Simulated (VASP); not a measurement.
# NiS2 (Pa-3) in VASP: single point with PBEsol+U

Aim: the single point of NiS2 with PBEsol+U.

Everything below comes from runs of VASP 6.6.1. Logs are shortened: lines on timing, memory, paths and dates and some standing lists are left out, and cuts for length are marked.

### 1 The cell of the first run

The structure is cubic, space group Pa-3 (No. 205). The conventional cell has a = 5.687 Å, b = 5.687 Å, c = 5.687 Å, α = 90.00°, β = 90.00°, γ = 90.00°. Within 3.2 Å of Ni (site symmetry -3) lie 6 S at 2.40 Å. S (site symmetry 3) has 1 S at 2.06 Å and 3 Ni at 2.40 Å within 2.7 Å.

### 2 Single point, PBEsol+U, collinear spin, antiferromagnetic start

Contents of INCAR:

```
  ALGO = Normal
  EDIFF = 1E-6
  ENCUT = 600
  GGA = PS
  GGA_COMPAT = False
  ISIF = 2
  ISMEAR = 0
  ISPIN = 2
  KPAR = 4
  LASPH = True
  LCHARG = False
  LDAU = True
  LDAUJ = 0 0
  LDAUL = 2 -1
  LDAUPRINT = 1
  LDAUTYPE = 2
  LDAUU = 8.2 0
  LMAXMIX = 4
  LORBIT = 11
  LREAL = False
  LWAVE = False
  MAGMOM = 4 4 -4 -4 0 0 0 0 0 0 0 0
  NBANDS = 60
  NELM = 200
  PREC = Accurate
  SIGMA = 0.1
```

Contents of KPOINTS:

```
k-points
0
Gamma
  4 4 4
```

Contents of POSCAR:

```
NiS2
1.0
    5.6873000000      0.0000000000      0.0000000000
    0.0000000000      5.6873000000      0.0000000000
    0.0000000000      0.0000000000      5.6873000000
Ni S
4 8
Direct
    0.0000000000      0.0000000000      0.0000000000
    0.5000000000      0.0000000000      0.5000000000
    0.5000000000      0.5000000000      0.0000000000
    0.0000000000      0.5000000000      0.5000000000
    0.3955000000      0.3955000000      0.3955000000
    0.1045000000      0.6045000000      0.8955000000
    0.8955000000      0.1045000000      0.6045000000
    0.6045000000      0.8955000000      0.1045000000
    0.6045000000      0.6045000000      0.6045000000
    0.8955000000      0.3955000000      0.1045000000
    0.1045000000      0.8955000000      0.3955000000
    0.3955000000      0.1045000000      0.8955000000
```

Potentials or basis: VASP PAW PBE potentials, release 64 (Ni, S).

The run is started by

```sh
> cat potpaw_PBE.64/Ni/POTCAR potpaw_PBE.64/S/POTCAR > POTCAR
> mpirun -np 4 vasp_std > vasp.out
```

OUTCAR:

```text
EDIFF = 1E-6
   ENCUT = 600
   GGA = PS
   ISIF = 2
   ISMEAR = 0
   ISPIN = 2
   LASPH = True
   LORBIT = 11
   LREAL = False
   NELM = 200
   PREC = Accurate

 ion  position               nearest neighbor table
   1  0.000  0.000  0.000-   6 2.40   7 2.40   8 2.40  10 2.40  11 2.40  12 2.40
   2  0.500  0.000  0.500-   5 2.40   7 2.40   8 2.40   9 2.40  11 2.40  12 2.40
   3  0.500  0.500  0.000-   5 2.40   6 2.40   8 2.40   9 2.40  10 2.40  12 2.40
   4  0.000  0.500  0.500-   5 2.40   6 2.40   7 2.40   9 2.40  10 2.40  11 2.40
   5  0.395  0.395  0.395-   9 2.06   3 2.40   4 2.40   2 2.40
   6  0.105  0.605  0.895-  10 2.06   3 2.40   4 2.40   1 2.40
   7  0.895  0.105  0.605-  11 2.06   2 2.40   4 2.40   1 2.40
   8  0.605  0.895  0.105-  12 2.06   2 2.40   3 2.40   1 2.40
   9  0.605  0.605  0.605-   5 2.06   3 2.40   4 2.40   2 2.40
  10  0.895  0.395  0.105-   6 2.06   3 2.40   4 2.40   1 2.40
  11  0.105  0.895  0.395-   7 2.06   2 2.40   4 2.40   1 2.40
  12  0.395  0.105  0.895-   8 2.06   2 2.40   3 2.40   1 2.40

  LATTYP: Found a simple cubic cell.
 ALAT       =     5.6873000000

  Lattice vectors:

 A1 = (   5.6873000000,   0.0000000000,   0.0000000000)
 A2 = (   0.0000000000,   5.6873000000,   0.0000000000)
 A3 = (   0.0000000000,   0.0000000000,   5.6873000000)

Analysis of symmetry for initial positions (statically):
=====================================================================
 Subroutine PRICEL returns:
 Original cell was already a primitive cell.

 Routine SETGRP: Setting up the symmetry group for a
 simple cubic supercell.

 Subroutine GETGRP returns: Found 24 space group operations
 (whereof  6 operations were pure point group operations)
 out of a pool of 48 trial point group operations.

The static configuration has the point symmetry S_6 .
 The point group associated with its full space group is T_h .

Analysis of symmetry for dynamics (positions and initial velocities):
=====================================================================
 Subroutine PRICEL returns:
 Original cell was already a primitive cell.

 Routine SETGRP: Setting up the symmetry group for a
 simple cubic supercell.

 Subroutine GETGRP returns: Found 24 space group operations
 (whereof  6 operations were pure point group operations)
 out of a pool of 48 trial point group operations.

The dynamic configuration has the point symmetry S_6 .
 The point group associated with its full space group is T_h .

Analysis of structural, dynamic, and magnetic symmetry:
=====================================================================
 Subroutine PRICEL returns:
 Original cell was already a primitive cell.

 Routine SETGRP: Setting up the symmetry group for a
 simple cubic supercell.

 Subroutine GETGRP returns: Found  8 space group operations
 (whereof  2 operations were pure point group operations)
 out of a pool of 48 trial point group operations.

The overall configuration has the point symmetry S_2 .
 The point group associated with its full space group is D_2h.

 Subroutine INISYM returns: Found  8 space group operations
 (whereof  2 operations are pure point group operations),
 and found     1 'primitive' translations

----------------------------------------------------------------------------------------

                                     Primitive cell

  volume of cell :     183.9579

  direct lattice vectors                    reciprocal lattice vectors
     5.687300000  0.000000000  0.000000000     0.175830359  0.000000000  0.000000000
     0.000000000  5.687300000  0.000000000     0.000000000  0.175830359  0.000000000
     0.000000000  0.000000000  5.687300000     0.000000000  0.000000000  0.175830359

  length of vectors
     5.687300000  5.687300000  5.687300000     0.175830359  0.175830359  0.175830359

  position of ions in fractional coordinates (direct lattice)
[... 93 lines left out ...]
   ISPIN  =      2    spin polarized calculation?
   LNONCOLLINEAR =      F non collinear calculations
   LSORBIT =      F    spin-orbit coupling
   LASPH  =      T    aspherical Exc in radial PAW
   ENCUT  =  600.0 eV  44.10 Ry    6.64 a.u.  11.36 11.36 11.36*2*pi/ulx,y,z
   NELM   =    200;   NELMIN=  2; NELMDL= -5     # of ELM steps
   EDIFF  = 0.1E-05   stopping-criterion for ELM
   LREAL  =      F    real-space projection
   EDIFFG = 0.1E-04   stopping-criterion for IOM
   NSW    =      0    number of steps for IOM
   IBRION =     -1    ionic relax: 0-MD 1-quasi-New 2-CG
   NFREE  =      0    steps in history (QN), initial steepest desc. (CG)
   ISIF   =      2    stress and relaxation
   ISYM   =      2    0-nonsym 1-usesym 2-fastsym
   POTIM  = 0.5000    time-step for ionic-motion
   TEBEG  =    0.0;   TEEND  =   0.0 temperature during run
   PSTRESS=    0.0 pullay stress
   NELECT =      88.0000    total number of electrons
   NUPDOWN=      -1.0000    fix difference up-down
   EMIN   =  10.00;   EMAX   =-10.00  energy-range for DOS
   EFERMI =   0.00;   METHOD = LEGACY
   ISMEAR =     0;   SIGMA  =   0.10  broadening in eV -4-tet -1-fermi 0-gaus
   EFERMI_NEDOS =   21; number of points for ismear=-14 and -15
   IALGO  =     38    algorithm
   IMIX   =      4    mixing-type and parameters
     AMIX     =   0.40;   BMIX     =  1.00
     AMIX_MAG =   1.60;   BMIX_MAG =  1.00
  volume/ion in A,a.u.               =      15.33       103.45
  Fermi-wavevector in a.u.,A,eV,Ry     =   1.280353  2.419516 22.304068  1.639303
  Thomas-Fermi vector in A             =   2.412785
   LORBIT       =     11    0 simple, 1 ext, 2 COOP (PROOUT), +10 PAW based schemes
 LDA+U is selected, type is set to LDAUTYPE =  2
   angular momentum for each species LDAUL =     2   -1
   U (eV)           for each species LDAUU =   8.2  0.0
   J (eV)           for each species LDAUJ =   0.0  0.0
   GGA     = PS    functional components
   LHFCALC =     F    Hartree Fock is set to
   AEXX    =    0.0000 exact exchange contribution
   IVDW    =     0    specifies the selected vdW correction
   LEPSILON=     F    determine dielectric tensor
   LRPA    =     F    only Hartree local field effects (RPA)
 spin polarized calculation
 Gauss-broadening in eV      SIGMA  =   0.10
  energy-cutoff  :      600.00
  volume of cell :      183.96
 maximum number of plane-waves:      6187
 NGX is ok and might be reduce to    48
   NGX = 23   NGY = 23   NGZ = 23

 number of electron      87.9999990 magnetization      -0.0000000

atom =   1  type =  1  l = 2

 onsite density matrix

spin component  1
[... 116 lines left out ...]
  o =  0.2155  v = -0.2971 -0.0914 -0.6792 -0.4570  0.4830  0.0000  0.0000  0.0000  0.0000  0.0000      0.0000  0.0000  0.0000  0.0000  0.0000  0.0000  0.0000  0.0000  0.0000  0.0000
  o =  0.2293  v =  0.2941 -0.4075 -0.4951 -0.1132 -0.6996  0.0000  0.0000  0.0000  0.0000  0.0000      0.0000  0.0000  0.0000  0.0000  0.0000  0.0000  0.0000  0.0000  0.0000  0.0000
  o =  0.9651  v = -0.3249 -0.0594  0.4555 -0.7705 -0.2996  0.0000  0.0000  0.0000  0.0000  0.0000      0.0000  0.0000  0.0000  0.0000  0.0000  0.0000  0.0000  0.0000  0.0000  0.0000
  o =  0.9663  v = -0.5205  0.6597 -0.2818  0.1696 -0.4310  0.0000  0.0000  0.0000  0.0000  0.0000      0.0000  0.0000  0.0000  0.0000  0.0000  0.0000  0.0000  0.0000  0.0000  0.0000
  o =  0.9695  v =  0.0000  0.0000  0.0000  0.0000  0.0000 -0.3972  0.6760 -0.4096  0.2008 -0.4209      0.0000  0.0000  0.0000  0.0000  0.0000  0.0000  0.0000  0.0000  0.0000  0.0000
  o =  0.9700  v =  0.0000  0.0000  0.0000  0.0000  0.0000 -0.6431 -0.2485  0.3921 -0.4636 -0.3950      0.0000  0.0000  0.0000  0.0000  0.0000  0.0000  0.0000  0.0000  0.0000  0.0000
  o =  0.9730  v =  0.6700  0.6220 -0.0818 -0.3948  0.0411  0.0000  0.0000  0.0000  0.0000  0.0000      0.0000  0.0000  0.0000  0.0000  0.0000  0.0000  0.0000  0.0000  0.0000  0.0000
  o =  0.9746  v =  0.0000  0.0000  0.0000  0.0000  0.0000  0.4404  0.4983  0.1009 -0.7371 -0.0652      0.0000  0.0000  0.0000  0.0000  0.0000  0.0000  0.0000  0.0000  0.0000  0.0000
  o =  1.0301  v =  0.0000  0.0000  0.0000  0.0000  0.0000  0.3469 -0.4604 -0.5005 -0.1163 -0.6353      0.0000  0.0000  0.0000  0.0000  0.0000  0.0000  0.0000  0.0000  0.0000  0.0000
  o =  1.0317  v =  0.0000  0.0000  0.0000  0.0000  0.0000 -0.3381 -0.1448 -0.6464 -0.4335  0.5089      0.0000  0.0000  0.0000  0.0000  0.0000  0.0000  0.0000  0.0000  0.0000  0.0000

 number of electron      87.9999990 magnetization       0.0000000

 Free energy of the ion-electron system (eV)
  ---------------------------------------------------
  ext. energy  EPLUGINS =         0.00000000
  ---------------------------------------------------
  free energy    TOTEN  =       -50.34434573 eV

  energy without entropy =      -50.34434573  energy(sigma->0) =      -50.34434573

 E-fermi :   7.8542     XC(G=0): -11.2037

 val. band max:        7.4320209238   @ k =   0.0000   0.5000   0.0000
 cond. band min:       8.7968772879   @ k =   0.2500   0.0000   0.0000
 fundamental gap:      1.3648563641
 Fermi energy:         7.8542430471

 spin component 1

 k-point     1 :       0.0000    0.0000    0.0000
  band No.  band energies     occupation
      1      -9.2436      1.00000
      2      -7.9621      1.00000
      3      -7.8938      1.00000
      4      -7.8250      1.00000
      5      -4.4727      1.00000
      6      -4.4460      1.00000
[... 2825 lines left out ...]
     55      12.1684      0.00000
     56      12.1684      0.00000

 [... further k-points ...]

 [bands above 56 left out]

------------------------ aborting loop because EDIFF is reached ----------------------------------------

  FORCE on cell =-STRESS in cart. coord.  units (eV):
  Direction    XX          YY          ZZ          XY          YZ          ZX
  --------------------------------------------------------------------------------------
  -------------------------------------------------------------------------------------
  Total        0.3842405      0.2414230      0.1878707      0.0000000      0.0000000      0.0000000
  in kB        3.3465342      2.1026689      1.6362563      0.0000000      0.0000000      0.0000000
  external PRESSURE =       2.3618198 kB  Pullay stress =       0.0000000 kB

 VOLUME and BASIS-vectors are now :
 -----------------------------------------------------------------------------
  energy-cutoff  :      600.00
  volume of cell :      183.96
      direct lattice vectors                 reciprocal lattice vectors
     5.687300000  0.000000000  0.000000000     0.175830359  0.000000000  0.000000000
     0.000000000  5.687300000  0.000000000     0.000000000  0.175830359  0.000000000
     0.000000000  0.000000000  5.687300000     0.000000000  0.000000000  0.175830359

 POSITION                                       TOTAL-FORCE (eV/Angst)
 -----------------------------------------------------------------------------------
      0.00000      0.00000      0.00000         0.000000      0.000000     -0.000000
      2.84365      0.00000      2.84365         0.000000      0.000000     -0.000000
      2.84365      2.84365      0.00000         0.000000      0.000000     -0.000000
      0.00000      2.84365      2.84365         0.000000      0.000000     -0.000000
      2.24933      2.24933      2.24933        -0.115976     -0.163744     -0.097548
      0.59432      3.43797      5.09298         0.115976      0.163744     -0.097548
      5.09298      0.59432      3.43797        -0.115976      0.163744      0.097548
      3.43797      5.09298      0.59432         0.115976     -0.163744      0.097548
      3.43797      3.43797      3.43797         0.115976      0.163744      0.097548
      5.09298      2.24933      0.59432        -0.115976     -0.163744      0.097548
      0.59432      5.09298      2.24933         0.115976     -0.163744     -0.097548
      2.24933      0.59432      5.09298        -0.115976      0.163744     -0.097548
 -----------------------------------------------------------------------------------
    total drift:                                0.000000      0.000000     -0.000000

  FREE ENERGIE OF THE ION-ELECTRON SYSTEM (eV)
  ---------------------------------------------------
  free  energy   TOTEN  =       -50.3443457262 eV

  energy  without entropy=      -50.3443457261  energy(sigma->0) =      -50.34434573

 total charge

# of ion       s       p       d       tot
------------------------------------------
    1        0.400   0.470   8.296   9.166
    2        0.400   0.470   8.296   9.166
    3        0.400   0.470   8.296   9.166
    4        0.400   0.470   8.296   9.166
    5        1.336   2.345   0.000   3.681
    6        1.336   2.345   0.000   3.681
    7        1.336   2.345   0.000   3.681
    8        1.336   2.345   0.000   3.681
    9        1.336   2.345   0.000   3.681
   10        1.336   2.345   0.000   3.681
   11        1.336   2.345   0.000   3.681
   12        1.336   2.345   0.000   3.681
--------------------------------------------------
tot         12.289  20.636  33.186  66.111

 magnetization (x)

# of ion       s       p       d       tot
------------------------------------------
    1        0.008   0.005   1.624   1.636
    2        0.008   0.005   1.624   1.636
    3       -0.008  -0.005  -1.624  -1.636
    4       -0.008  -0.005  -1.624  -1.636
    5       -0.005  -0.029   0.000  -0.034
    6       -0.005  -0.029   0.000  -0.034
    7        0.005   0.029   0.000   0.034
    8        0.005   0.029   0.000   0.034
    9       -0.005  -0.029   0.000  -0.034
   10       -0.005  -0.029   0.000  -0.034
   11        0.005   0.029   0.000   0.034
   12        0.005   0.029   0.000   0.034
--------------------------------------------------
tot          0.000   0.000  -0.000  -0.000
```

Wall time 6.7 min (4 MPI ranks of AMD EPYC 7R13 (Zen 3), shared host); peak memory 0.71 GiB.

What came out:

| Quantity | Value |
| --- | --- |
| Free energy | -50.3443 eV |
| Pressure | 0.2 GPa |
| Largest force | 0.223 eV/Å |
| Band gap on the k mesh | 1.36 eV (least direct gap 1.41 eV) |
| Net moment | 0.00 μB per cell |
| Site moments | Ni +1.64, -1.64 (each value once); S -0.03, +0.03 (each value once) μB |
| Valence electrons inside the program's atomic spheres | Ni 9.17; S 3.68 |

Forces on the atoms (eV/Å):
```
Ni   0.000  0.000  0.000
Ni   0.000  0.000  0.000
Ni   0.000  0.000  0.000
Ni   0.000  0.000  0.000
S   -0.116 -0.164 -0.098
S    0.116  0.164 -0.098
S   -0.116  0.164  0.098
S    0.116 -0.164  0.098
S    0.116  0.164  0.098
S   -0.116 -0.164  0.098
S    0.116 -0.164 -0.098
S   -0.116  0.164 -0.098
```

Stress tensor (GPa, compression positive):
```
0.33 0.00 0.00
0.00 0.21 0.00
0.00 0.00 0.16
```

Levels at points of the mesh, in eV from the valence-band top:
Spin up:
```
           k point  band 40  band 41  band 42  band 43  band 44  band 45  band 46  band 47  band 48  band 49
(0.00, 0.00, 0.00)    -2.08    -1.82    -1.09    -0.99    -0.19     1.43     1.70     1.95     2.42     2.69
(0.50, 0.00, 0.00)    -2.17    -1.83    -1.83    -0.92    -0.92     1.75     1.75     2.00     2.00     2.25
(0.00, 0.50, 0.00)    -2.23    -1.93    -1.79    -1.39     0.00     1.41     1.53     2.04     2.17     2.23
(0.00, 0.00, 0.50)    -2.18    -1.81    -1.81    -0.92    -0.92     1.81     1.81     1.97     1.97     2.23
(0.50, 0.50, 0.00)    -1.78    -1.60    -1.60    -1.40    -1.40     1.56     1.56     1.63     1.63     2.34
(0.00, 0.50, 0.50)    -1.78    -1.60    -1.60    -1.40    -1.40     1.56     1.56     1.64     1.64     2.31
(0.50, 0.00, 0.50)    -1.83    -1.56    -1.56    -1.38    -1.38     1.47     1.47     1.81     1.81     2.17
(0.50, 0.50, 0.50)    -2.27    -2.24    -2.24    -2.17    -2.17     1.50     1.50     1.69     1.69     2.43
```
Spin down:
```tsv
k point	band 42	band 43	band 44	band 45	band 46	band 47
(0.00, 0.00, 0.00)	-1.09	-0.99	-0.19	1.43	1.70	1.95
(0.50, 0.00, 0.00)	-1.83	-0.92	-0.92	1.75	1.75	2.00
(0.00, 0.50, 0.00)	-1.79	-1.39	0.00	1.41	1.53	2.04
(0.00, 0.00, 0.50)	-1.81	-0.92	-0.92	1.81	1.81	1.97
(0.50, 0.50, 0.00)	-1.60	-1.40	-1.40	1.56	1.56	1.63
(0.00, 0.50, 0.50)	-1.60	-1.40	-1.40	1.56	1.56	1.64
(0.50, 0.00, 0.50)	-1.56	-1.38	-1.38	1.47	1.47	1.81
(0.50, 0.50, 0.50)	-2.24	-2.17	-2.17	1.50	1.50	1.69
```

Eigenvalues of the final occupation matrices:
| site | spin | trace | eigenvalues |
| --- | --- | --- | --- |
| site 1 d | 1 | 4.98 | 0.97 0.97 0.97 1.03 1.03 |
| site 1 d | 2 | 3.35 | 0.22 0.23 0.97 0.97 0.97 |
| site 2 d | 1 | 4.98 | 0.97 0.97 0.97 1.03 1.03 |
| site 2 d | 2 | 3.35 | 0.22 0.23 0.97 0.97 0.97 |
| site 3 d | 1 | 3.35 | 0.22 0.23 0.97 0.97 0.97 |
| site 3 d | 2 | 4.98 | 0.97 0.97 0.97 1.03 1.03 |
| site 4 d | 1 | 3.35 | 0.22 0.23 0.97 0.97 0.97 |
| site 4 d | 2 | 4.98 | 0.97 0.97 0.97 1.03 1.03 |

Caveat: the antiferromagnetic order is the one typed at the start, and another may lie lower; the PAW data sets were made with another functional, which shifts forces and pressure a little.
